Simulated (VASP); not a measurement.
ScIr, 2 atoms in the cell. It takes space group Pm-3m (No. 221, cubic). Conventional cell: a = 3.229 Å, b = 3.229 Å, c = 3.229 Å, α = 90.00°, β = 90.00°, γ = 90.00°. Sc (site symmetry m-3m) is surrounded by 8 Ir at 2.80 Å. Ir (site symmetry m-3m) is surrounded by 8 Sc at 2.80 Å. 

```yaml
Program: VASP 6.6.1
Task: single point
Functional: PBE
Potentials_or_basis: VASP PAW PBE potentials, release 64 (Sc_sv, Ir)
Cutoff: 520 eV
k_mesh: 14 × 14 × 14
Occupations: gaussian, width 0.1 eV
Spin: no spin polarisation
Dipole_correction: no
Further_INCAR_settings: ALGO = Normal; EDIFF = 1e-07; NBANDS = 17
```

Potentials or basis: VASP PAW PBE potentials, release 64 (Sc_sv, Ir).

Command:

```sh
$ cat potpaw_PBE.64/Sc_sv/POTCAR potpaw_PBE.64/Ir/POTCAR > POTCAR
$ mpirun -np 1 vasp_std > vasp.out
```

Hardware: 1 thread of Intel(R) Xeon(R) Platinum 8488C (Sapphire Rapids) (shared host).

**Question.** Estimate the wall time of this run.

**Answer.** Wall time 28 s on 1 thread of Intel(R) Xeon(R) Platinum 8488C (Sapphire Rapids), with other jobs on the host, peak memory 0.19 GiB. Counts: scf iterations 14, k points 120.
